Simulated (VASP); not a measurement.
# MgF2 (Sellaite) under strain, part 2 of 4

Aim: follow the gap and pressure of MgF2 (Sellaite) through compression, expansion and shear. All runs use LDA. Left out of this account: 1 further run (fields: a reference on another mesh). The start is a cell from a database of measured crystal structures.

VASP 6.6.1; LDA; plane waves and PAW (Mg, F).

So far, least gap on mesh and path (eV): step 2 (bands, cell as listed) 6.75.

## Step 3: Bands, volume times 1.04

The cell is expanded evenly, with fractional positions held.

INCAR

```
SYSTEM = MgF2
PREC = Accurate
ENCUT = 520
EDIFF = 1E-06
NELM = 100
ISMEAR = -1
SIGMA = 0.05
LREAL = .FALSE.
ALGO = Normal
GGA = CA
NBANDS = 32
LORBIT = 11
LWAVE = .FALSE.
LCHARG = .FALSE.
KPAR = 4
```

POSCAR

```
MgF2
1.0
    4.6858622427      0.0000000000      0.0000000000
    0.0000000000      4.6858622427      0.0000000000
    0.0000000000      0.0000000000      3.0921625005
Mg F
2 4
Direct
    0.0000000000      0.0000000000      0.0000000000
    0.5000000000      0.5000000000      0.5000000000
    0.3030000000      0.3030000000      0.0000000000
    0.1970000000      0.8030000000      0.5000000000
    0.6970000000      0.6970000000      0.0000000000
    0.8030000000      0.1970000000      0.5000000000
```

KPOINTS

```
Automatic mesh
0
Gamma
5 5 8
0 0 0
```

KPOINTS_OPT

```
Line mode
16
Line-mode
Reciprocal
  0.00000000   0.00000000   0.00000000 GAMMA
  0.00000000   0.50000000   0.00000000 X

  0.00000000   0.50000000   0.00000000 X
  0.50000000   0.50000000   0.00000000 M

  0.50000000   0.50000000   0.00000000 M
  0.00000000   0.00000000   0.00000000 GAMMA

  0.00000000   0.00000000   0.00000000 GAMMA
  0.00000000   0.00000000   0.50000000 Z

  0.00000000   0.00000000   0.50000000 Z
  0.00000000   0.50000000   0.50000000 R

  0.00000000   0.50000000   0.50000000 R
  0.50000000   0.50000000   0.50000000 A

  0.50000000   0.50000000   0.50000000 A
  0.00000000   0.00000000   0.50000000 Z

  0.00000000   0.50000000   0.00000000 X
  0.00000000   0.50000000   0.50000000 R

  0.50000000   0.50000000   0.00000000 M
  0.50000000   0.50000000   0.50000000 A
```

The projector-augmented-wave data sets are Mg and F (LDA family, release 64).

The run is started by

```sh
$ mpirun -np 4 vasp_std
```

What it wrote:

```text
[... set-up lines as in an earlier step ...]
 entering main loop
       N       E                     dE             d eps       ncg     rms          rms(c)
DAV:   1     0.139311098949E+03    0.13931E+03   -0.16920E+04  2032   0.929E+02
DAV:   2    -0.312515666453E+02   -0.17056E+03   -0.16558E+03  2304   0.239E+02
DAV:   3    -0.374196802398E+02   -0.61681E+01   -0.61466E+01  2296   0.402E+01
DAV:   4    -0.374487101288E+02   -0.29030E-01   -0.29029E-01  2096   0.309E+00
DAV:   5    -0.374488472590E+02   -0.13713E-03   -0.13713E-03  2352   0.196E-01    0.944E+00
DAV:   6    -0.349801837193E+02    0.24687E+01   -0.58367E+00  2104   0.152E+01    0.294E+00
DAV:   7    -0.349242736596E+02    0.55910E-01   -0.60948E-02  2056   0.136E+00    0.180E+00
DAV:   8    -0.348923209043E+02    0.31953E-01   -0.42620E-02  2192   0.161E+00    0.233E-01
DAV:   9    -0.348920342588E+02    0.28665E-03   -0.38646E-04  2232   0.124E-01    0.142E-01
DAV:  10    -0.348920015376E+02    0.32721E-04   -0.21393E-04  2232   0.926E-02    0.171E-02
DAV:  11    -0.348919980234E+02    0.35142E-05   -0.10309E-05  2184   0.218E-02    0.448E-03
DAV:  12    -0.348919980522E+02   -0.28742E-07   -0.13662E-07  1384   0.295E-03
   1 F= -.34891998E+02 E0= -.34891998E+02  d E =-.290986E-10
 Start KPOINTS_OPT (optional k-point list driver)
k-point batch [1-30\144]
       N       E                     dE             ncg
DAV:   1    -0.210189687870E+04   -0.15493E+05     2008
DAV:   2    -0.736560212501E+04   -0.52637E+04     2304
DAV:   3    -0.757222311818E+04   -0.20662E+03     2336
DAV:   4    -0.757321065516E+04   -0.98754E+00     2096
DAV:   5    -0.757321520760E+04   -0.45524E-02     2248
DAV:   6    -0.757321523327E+04   -0.25667E-04     2104
DAV:   7    -0.757321523342E+04   -0.14774E-06     1792
[...]
k-point batch [121-144\144]
       N       E                     dE             ncg
DAV:   1     0.191872813217E+04   -0.27671E+05     1640
DAV:   2    -0.203294850708E+04   -0.39517E+04     1864
DAV:   3    -0.217837049605E+04   -0.14542E+03     1840
DAV:   4    -0.217905367290E+04   -0.68318E+00     1616
DAV:   5    -0.217905690136E+04   -0.32285E-02     1824
DAV:   6    -0.217905691999E+04   -0.18626E-04     1632
DAV:   7    -0.217905692010E+04   -0.11132E-06     1432
```

Run time: 18 s. Hardware: 4 MPI ranks of AMD EPYC 9R45, shared host; peak memory 0.79 GiB.

Parts of OUTCAR (step 3):

```text
  LATTYP: Found a simple tetragonal cell.
 ALAT       =     4.6858622427
 C/A-ratio  =     0.6598918919

 Found     30 irreducible k-points:

   ENCUT  =  520.0 eV  38.22 Ry    6.18 a.u.   8.71  8.71  5.75*2*pi/ulx,y,z

   NELECT =      32.0000    total number of electrons

 E-fermi :  -0.7769

 k-point     1 :       0.0000    0.0000    0.0000
  band No.  band energies     occupation
    ...
     12      -3.0260      2.00000
     13      -2.5535      2.00000
     14      -2.1441      2.00000
     15      -2.1441      2.00000
     16      -1.8211      2.00000
     17       4.6643      0.00000
     18       9.7413      0.00000
     19       9.7413      0.00000
     20      11.1757      0.00000
     21      11.9304      0.00000
    ...

 k-point     2 :       0.2000    0.0000    0.0000
  band No.  band energies     occupation
    ...
     12      -2.9814      2.00000
     13      -2.5985      2.00000
     14      -2.4813      2.00000
     15      -2.1706      2.00000
     16      -1.9156      2.00000
     17       5.1513      0.00000
     18       9.0584      0.00000
     19       9.9887      0.00000
     20      11.3107      0.00000
     21      12.3302      0.00000
    ...

  Total       -3.9573894     -3.9573894     -4.2564913      0.0000000      0.0000000      0.0000000
  in kB      -93.3851949    -93.3851949   -100.4433039      0.0000000      0.0000000      0.0000000
  external PRESSURE =     -95.7378979 kB  Pullay stress =       0.0000000 kB

  energy-cutoff  :      520.00
  volume of cell :       67.90
      direct lattice vectors                 reciprocal lattice vectors
     4.685862243  0.000000000  0.000000000     0.213407896  0.000000000  0.000000000
     0.000000000  4.685862243  0.000000000     0.000000000  0.213407896  0.000000000
     0.000000000  0.000000000  3.092162501     0.000000000  0.000000000  0.323398269

 POSITION                                       TOTAL-FORCE (eV/Angst)
 -----------------------------------------------------------------------------------
      0.00000      0.00000      0.00000        -0.000000     -0.000000      0.000000
      2.34293      2.34293      1.54608        -0.000000     -0.000000      0.000000
      1.41982      1.41982      0.00000         0.068837      0.068837     -0.000000
      0.92311      3.76275      1.54608        -0.068837      0.068837      0.000000
      3.26605      3.26605      0.00000        -0.068837     -0.068837      0.000000
      3.76275      0.92311      1.54608         0.068837     -0.068837      0.000000
 -----------------------------------------------------------------------------------
    total drift:                                0.000000     -0.000000     -0.000000

  FREE ENERGIE OF THE ION-ELECTRON SYSTEM (eV)
  ---------------------------------------------------
  free  energy   TOTEN  =       -34.8919980522 eV

  energy  without entropy=      -34.8919980521  energy(sigma->0) =      -34.89199805

 total charge
# of ion       s       p       d       tot
------------------------------------------
    1        0.125   0.155   0.070   0.350
    2        0.125   0.155   0.070   0.350
    3        1.721   4.392   0.000   6.113
    4        1.721   4.392   0.000   6.113
    5        1.721   4.392   0.000   6.113
    6        1.721   4.392   0.000   6.113
--------------------------------------------------
tot          7.133  17.878   0.141  25.152

[... 5 parts as in an earlier step ...]

[... 6 further parts left out ...]
```

Numbers from this step:

```yaml
free_energy_toten: -34.89 eV
fermi_energy: -0.7769 eV
pressure: -9.574 GPa
least_gap_on_mesh_and_path: 6.485 eV
least_direct_gap_on_mesh_and_path: 6.485 eV
```

The electronic bands at the labelled points (eV, zero at the valence-band top; v1 is the highest filled band, c1 the lowest empty one):

```
          point     v4     v3     v2     v1     c1     c2     c3     c4
              Γ  -0.73  -0.32  -0.32   0.00   6.49  11.56  11.56  13.00
0.53 of the way  -0.88  -0.81  -0.37  -0.16   7.31  10.48  11.99  13.15
              X  -0.97  -0.97  -0.37  -0.37   8.85   8.85  12.78  12.78
0.47 of the way  -1.05  -1.05  -0.49  -0.49   9.28   9.28  12.07  12.07
              M  -0.95  -0.95  -0.75  -0.75  10.46  10.46  10.65  10.65
0.47 of the way  -1.07  -0.90  -0.50  -0.30   8.01  10.86  11.01  12.88
              Γ  -0.73  -0.32  -0.32   0.00   6.49  11.56  11.56  13.00
0.47 of the way  -1.56  -0.49  -0.49  -0.26   7.92  12.64  12.64  13.32
              Z  -1.12  -1.12  -0.83  -0.83  11.14  11.14  14.24  14.24
0.47 of the way  -0.94  -0.94  -0.76  -0.76  11.38  11.38  13.78  13.78
              R  -0.72  -0.72  -0.64  -0.64  12.05  12.05  12.67  12.67
0.47 of the way  -0.70  -0.70  -0.57  -0.57  12.17  12.17  12.70  12.70
              A  -0.59  -0.59  -0.48  -0.48  12.46  12.46  12.68  12.68
0.47 of the way  -0.82  -0.73  -0.67  -0.65  11.70  11.73  13.46  13.48
              Z  -1.12  -1.12  -0.83  -0.83  11.14  11.14  14.24  14.24
      jump to X  -0.97  -0.97  -0.37  -0.37   8.85   8.85  12.78  12.78
0.47 of the way  -0.92  -0.92  -0.45  -0.45   9.86   9.86  13.72  13.72
              R  -0.72  -0.72  -0.64  -0.64  12.05  12.05  12.67  12.67
      jump to M  -0.95  -0.95  -0.75  -0.75  10.46  10.46  10.65  10.65
0.47 of the way  -0.68  -0.68  -0.64  -0.64  11.28  11.28  11.36  11.36
              A  -0.59  -0.59  -0.48  -0.48  12.46  12.46  12.68  12.68
```

Of the projections kept (Mg, F), the largest for each band there; the rest of the weight can lie on other orbitals:

```
point      v4      v3      v2      v1       c1       c2       c3       c4
    Γ  F 0.98  F 1.00  F 1.00  F 1.00  Mg 0.51  Mg 0.61  Mg 0.61  Mg 0.88
    X  F 0.98  F 0.98  F 1.00  F 1.00   F 0.61   F 0.61  Mg 0.65  Mg 0.65
    M  F 0.98  F 0.98  F 0.99  F 0.99  Mg 0.50  Mg 0.50   F 0.77   F 0.77
    Γ  F 0.98  F 1.00  F 1.00  F 1.00  Mg 0.51  Mg 0.61  Mg 0.61  Mg 0.88
    Z  F 1.00  F 1.00  F 0.99  F 0.99   F 0.68   F 0.68   F 0.67   F 0.67
    R  F 0.99  F 0.99  F 1.00  F 1.00   F 0.65   F 0.65   F 0.59   F 0.59
```

Force by atom:

```
atom  x (eV/Å)  y (eV/Å)  z (eV/Å)    size
 Mg1    0.0000    0.0000    0.0000  0.0000
 Mg2    0.0000    0.0000    0.0000  0.0000
  F3    0.0688    0.0688    0.0000  0.0974
  F4   -0.0688    0.0688    0.0000  0.0974
  F5   -0.0688   -0.0688    0.0000  0.0974
  F6    0.0688   -0.0688    0.0000  0.0974
```

The gap is 6.49 eV, direct at Γ. That is -0.27 eV from the cell as listed. The pressure is -9.57 GPa.

## Step 4: Bands, volume times 1.08

The cell is expanded evenly, with fractional positions held.

INCAR is that of step 3.

POSCAR: that of step 3 with these lines changed.

```diff
@@ -2,5 +2,5 @@
 1.0
-    4.6858622427      0.0000000000      0.0000000000
-    0.0000000000      4.6858622427      0.0000000000
-    0.0000000000      0.0000000000      3.0921625005
+    4.7451832520      0.0000000000      0.0000000000
+    0.0000000000      4.7451832520      0.0000000000
+    0.0000000000      0.0000000000      3.1313079536
 Mg F
```

KPOINTS is that of step 3.

KPOINTS_OPT is that of step 3.

The run is started by

```sh
$ mpirun -np 4 vasp_std
```

What it wrote:

```text
[... set-up lines as in an earlier step ...]
 entering main loop
       N       E                     dE             d eps       ncg     rms          rms(c)
DAV:   1     0.139202268220E+03    0.13920E+03   -0.16904E+04  2040   0.931E+02
DAV:   2    -0.309471995350E+02   -0.17015E+03   -0.16510E+03  2304   0.235E+02
DAV:   3    -0.372724859056E+02   -0.63253E+01   -0.63009E+01  2296   0.407E+01
DAV:   4    -0.373024506210E+02   -0.29965E-01   -0.29964E-01  2088   0.312E+00
DAV:   5    -0.373025937643E+02   -0.14314E-03   -0.14314E-03  2296   0.201E-01    0.943E+00
DAV:   6    -0.348154849460E+02    0.24871E+01   -0.59772E+00  2120   0.152E+01    0.301E+00
DAV:   7    -0.347544056090E+02    0.61079E-01   -0.61391E-02  2048   0.137E+00    0.182E+00
DAV:   8    -0.347193373048E+02    0.35068E-01   -0.47560E-02  2184   0.167E+00    0.238E-01
DAV:   9    -0.347190517174E+02    0.28559E-03   -0.40257E-04  2240   0.125E-01    0.149E-01
DAV:  10    -0.347190075578E+02    0.44160E-04   -0.24240E-04  2240   0.985E-02    0.163E-02
DAV:  11    -0.347190045136E+02    0.30442E-05   -0.84614E-06  2240   0.196E-02    0.463E-03
DAV:  12    -0.347190045671E+02   -0.53562E-07   -0.12242E-07  1448   0.249E-03
   1 F= -.34719005E+02 E0= -.34719005E+02  d E =-.410771E-10
 Start KPOINTS_OPT (optional k-point list driver)
k-point batch [1-30\144]
       N       E                     dE             ncg
DAV:   1    -0.211760840449E+04   -0.15785E+05     1992
DAV:   2    -0.749114634015E+04   -0.53735E+04     2264
DAV:   3    -0.771587777039E+04   -0.22473E+03     2384
DAV:   4    -0.771695782482E+04   -0.10801E+01     2080
DAV:   5    -0.771696287117E+04   -0.50463E-02     2280
DAV:   6    -0.771696290012E+04   -0.28954E-04     2112
DAV:   7    -0.771696290030E+04   -0.17108E-06     1840
[...]
k-point batch [121-144\144]
       N       E                     dE             ncg
DAV:   1     0.207471325789E+04   -0.28021E+05     1624
DAV:   2    -0.186956732325E+04   -0.39443E+04     1888
DAV:   3    -0.202075685464E+04   -0.15119E+03     1848
DAV:   4    -0.202146673728E+04   -0.70988E+00     1616
DAV:   5    -0.202147012990E+04   -0.33926E-02     1808
DAV:   6    -0.202147014975E+04   -0.19846E-04     1680
DAV:   7    -0.202147014987E+04   -0.11916E-06     1408
```

Wall time 18 s (4 MPI ranks); peak memory 0.79 GiB.

OUTCAR, selected parts (step 4):

```text
  LATTYP: Found a simple tetragonal cell.
 ALAT       =     4.7451832520
 C/A-ratio  =     0.6598918919

 Found     30 irreducible k-points:

   ENCUT  =  520.0 eV  38.22 Ry    6.18 a.u.   8.82  8.82  5.82*2*pi/ulx,y,z

   NELECT =      32.0000    total number of electrons

 E-fermi :  -1.0031

 k-point     1 :       0.0000    0.0000    0.0000
  band No.  band energies     occupation
    ...
     12      -3.1954      2.00000
     13      -2.7558      2.00000
     14      -2.3519      2.00000
     15      -2.3519      2.00000
     16      -2.0342      2.00000
     17       4.2019      0.00000
     18       9.2808      0.00000
     19       9.2808      0.00000
     20      10.6809      0.00000
     21      11.4682      0.00000
    ...

 k-point     2 :       0.2000    0.0000    0.0000
  band No.  band energies     occupation
    ...
     12      -3.1536      2.00000
     13      -2.7972      2.00000
     14      -2.6723      2.00000
     15      -2.3754      2.00000
     16      -2.1237      2.00000
     17       4.6787      0.00000
     18       8.5648      0.00000
     19       9.5249      0.00000
     20      10.8288      0.00000
     21      11.8774      0.00000
    ...

  Total       -5.2092813     -5.2092813     -5.7271181      0.0000000      0.0000000      0.0000000
  in kB     -118.3740841   -118.3740841   -130.1412477      0.0000000      0.0000000      0.0000000
  external PRESSURE =    -122.2964719 kB  Pullay stress =       0.0000000 kB

  energy-cutoff  :      520.00
  volume of cell :       70.51
      direct lattice vectors                 reciprocal lattice vectors
     4.745183252  0.000000000  0.000000000     0.210740017  0.000000000  0.000000000
     0.000000000  4.745183252  0.000000000     0.000000000  0.210740017  0.000000000
     0.000000000  0.000000000  3.131307954     0.000000000  0.000000000  0.319355367

 POSITION                                       TOTAL-FORCE (eV/Angst)
 -----------------------------------------------------------------------------------
      0.00000      0.00000      0.00000        -0.000000      0.000000      0.000000
      2.37259      2.37259      1.56565        -0.000000      0.000000      0.000000
      1.43779      1.43779      0.00000         0.102224      0.102224      0.000000
      0.93480      3.81038      1.56565        -0.102224      0.102224      0.000000
      3.30739      3.30739      0.00000        -0.102224     -0.102224     -0.000000
      3.81038      0.93480      1.56565         0.102224     -0.102224     -0.000000
 -----------------------------------------------------------------------------------
    total drift:                                0.000000     -0.000000     -0.000000

  FREE ENERGIE OF THE ION-ELECTRON SYSTEM (eV)
  ---------------------------------------------------
  free  energy   TOTEN  =       -34.7190045671 eV

  energy  without entropy=      -34.7190045671  energy(sigma->0) =      -34.71900457

 total charge
# of ion       s       p       d       tot
------------------------------------------
    1        0.119   0.144   0.064   0.327
    2        0.119   0.144   0.064   0.327
    3        1.720   4.382   0.000   6.102
    4        1.720   4.382   0.000   6.102
    5        1.720   4.382   0.000   6.102
    6        1.720   4.382   0.000   6.102
--------------------------------------------------
tot          7.120  17.817   0.128  25.064

[... 5 parts as in an earlier step ...]

[... 6 further parts left out ...]
```

Numbers from this step:

| Item | Value |
| --- | --- |
| free energy (TOTEN) | -34.72 eV |
| Fermi energy | -1.003 eV |
| pressure | -12.23 GPa |
| least gap on mesh and path | 6.236 eV |
| least direct gap on mesh and path | 6.236 eV |

Electronic bands along the path, in eV, zero at the valence-band top; v1 is the highest filled band, c1 the lowest empty one:

```
          point     v4     v3     v2     v1     c1     c2     c3     c4
              Γ  -0.72  -0.32  -0.32   0.00   6.24  11.31  11.31  12.71
0.47 of the way  -0.78  -0.74  -0.35  -0.12   6.87  10.40  11.64  12.88
              X  -0.94  -0.94  -0.35  -0.35   8.56   8.56  12.51  12.51
0.47 of the way  -1.02  -1.02  -0.47  -0.47   8.98   8.98  11.76  11.76
              M  -0.92  -0.92  -0.70  -0.70  10.07  10.07  10.40  10.40
0.47 of the way  -1.02  -0.87  -0.48  -0.29   7.73  10.52  10.75  12.59
              Γ  -0.72  -0.32  -0.32   0.00   6.24  11.31  11.31  12.71
0.47 of the way  -1.51  -0.47  -0.47  -0.24   7.65  12.37  12.37  13.02
              Z  -1.05  -1.05  -0.79  -0.79  10.82  10.82  13.98  13.98
0.53 of the way  -0.85  -0.85  -0.70  -0.70  11.15  11.15  13.28  13.28
              R  -0.69  -0.69  -0.61  -0.61  11.77  11.77  12.28  12.28
0.47 of the way  -0.66  -0.66  -0.54  -0.54  11.87  11.87  12.34  12.34
              A  -0.55  -0.55  -0.46  -0.46  12.05  12.05  12.47  12.47
0.53 of the way  -0.82  -0.73  -0.67  -0.65  11.26  11.29  13.25  13.45
              Z  -1.05  -1.05  -0.79  -0.79  10.82  10.82  13.98  13.98
      jump to X  -0.94  -0.94  -0.35  -0.35   8.56   8.56  12.51  12.51
0.53 of the way  -0.87  -0.87  -0.45  -0.45   9.82   9.82  13.60  13.60
              R  -0.69  -0.69  -0.61  -0.61  11.77  11.77  12.28  12.28
      jump to M  -0.92  -0.92  -0.70  -0.70  10.07  10.07  10.40  10.40
0.53 of the way  -0.62  -0.62  -0.58  -0.58  11.06  11.06  11.29  11.29
              A  -0.55  -0.55  -0.46  -0.46  12.05  12.05  12.47  12.47
```

Of the projections kept (Mg, F), the largest for each band there; the rest of the weight can lie on other orbitals:

```
point      v4      v3      v2      v1       c1       c2       c3       c4
    Γ  F 0.98  F 1.00  F 1.00  F 1.00  Mg 0.53  Mg 0.61  Mg 0.61  Mg 0.82
    X  F 0.98  F 0.98  F 1.00  F 1.00   F 0.60   F 0.60  Mg 0.66  Mg 0.66
    M  F 0.98  F 0.98  F 1.00  F 1.00  Mg 0.50  Mg 0.50   F 0.77   F 0.77
    Γ  F 0.98  F 1.00  F 1.00  F 1.00  Mg 0.53  Mg 0.61  Mg 0.61  Mg 0.82
    Z  F 1.00  F 1.00  F 0.99  F 0.99   F 0.66   F 0.66   F 0.67   F 0.67
    R  F 0.99  F 0.99  F 1.00  F 1.00   F 0.64   F 0.64   F 0.57   F 0.57
```

Force by atom:

```
atom  x (eV/Å)  y (eV/Å)  z (eV/Å)   size
 Mg1     0.000     0.000     0.000  0.000
 Mg2     0.000     0.000     0.000  0.000
  F3     0.102     0.102     0.000  0.145
  F4    -0.102     0.102     0.000  0.145
  F5    -0.102    -0.102     0.000  0.145
  F6     0.102    -0.102     0.000  0.145
```

The gap is 6.24 eV, direct at Γ. That is -0.52 eV from the cell as listed. The pressure is -12.23 GPa.

[end of part 2 of 4]

[Lines on the potential files, build, host, timing and source positions are cut from VASP's logs without a mark.]

[Logs are printed without paths, hosts, clocks, repeated set-up lines and the standing remarks that a program may print on its own settings, such as how far it seeks lower states.]

[Hosts, paths, dates, database ids (printed as entryN), source tags and the programs' standing remarks are cut or masked in the printed files.]

[A measured line is paired with the nearest computed mode of its activity, which favours agreement.]

[In band tables of VASP the shares of atoms and orbitals are scaled to a sum of 1 inside the atoms' spheres.]
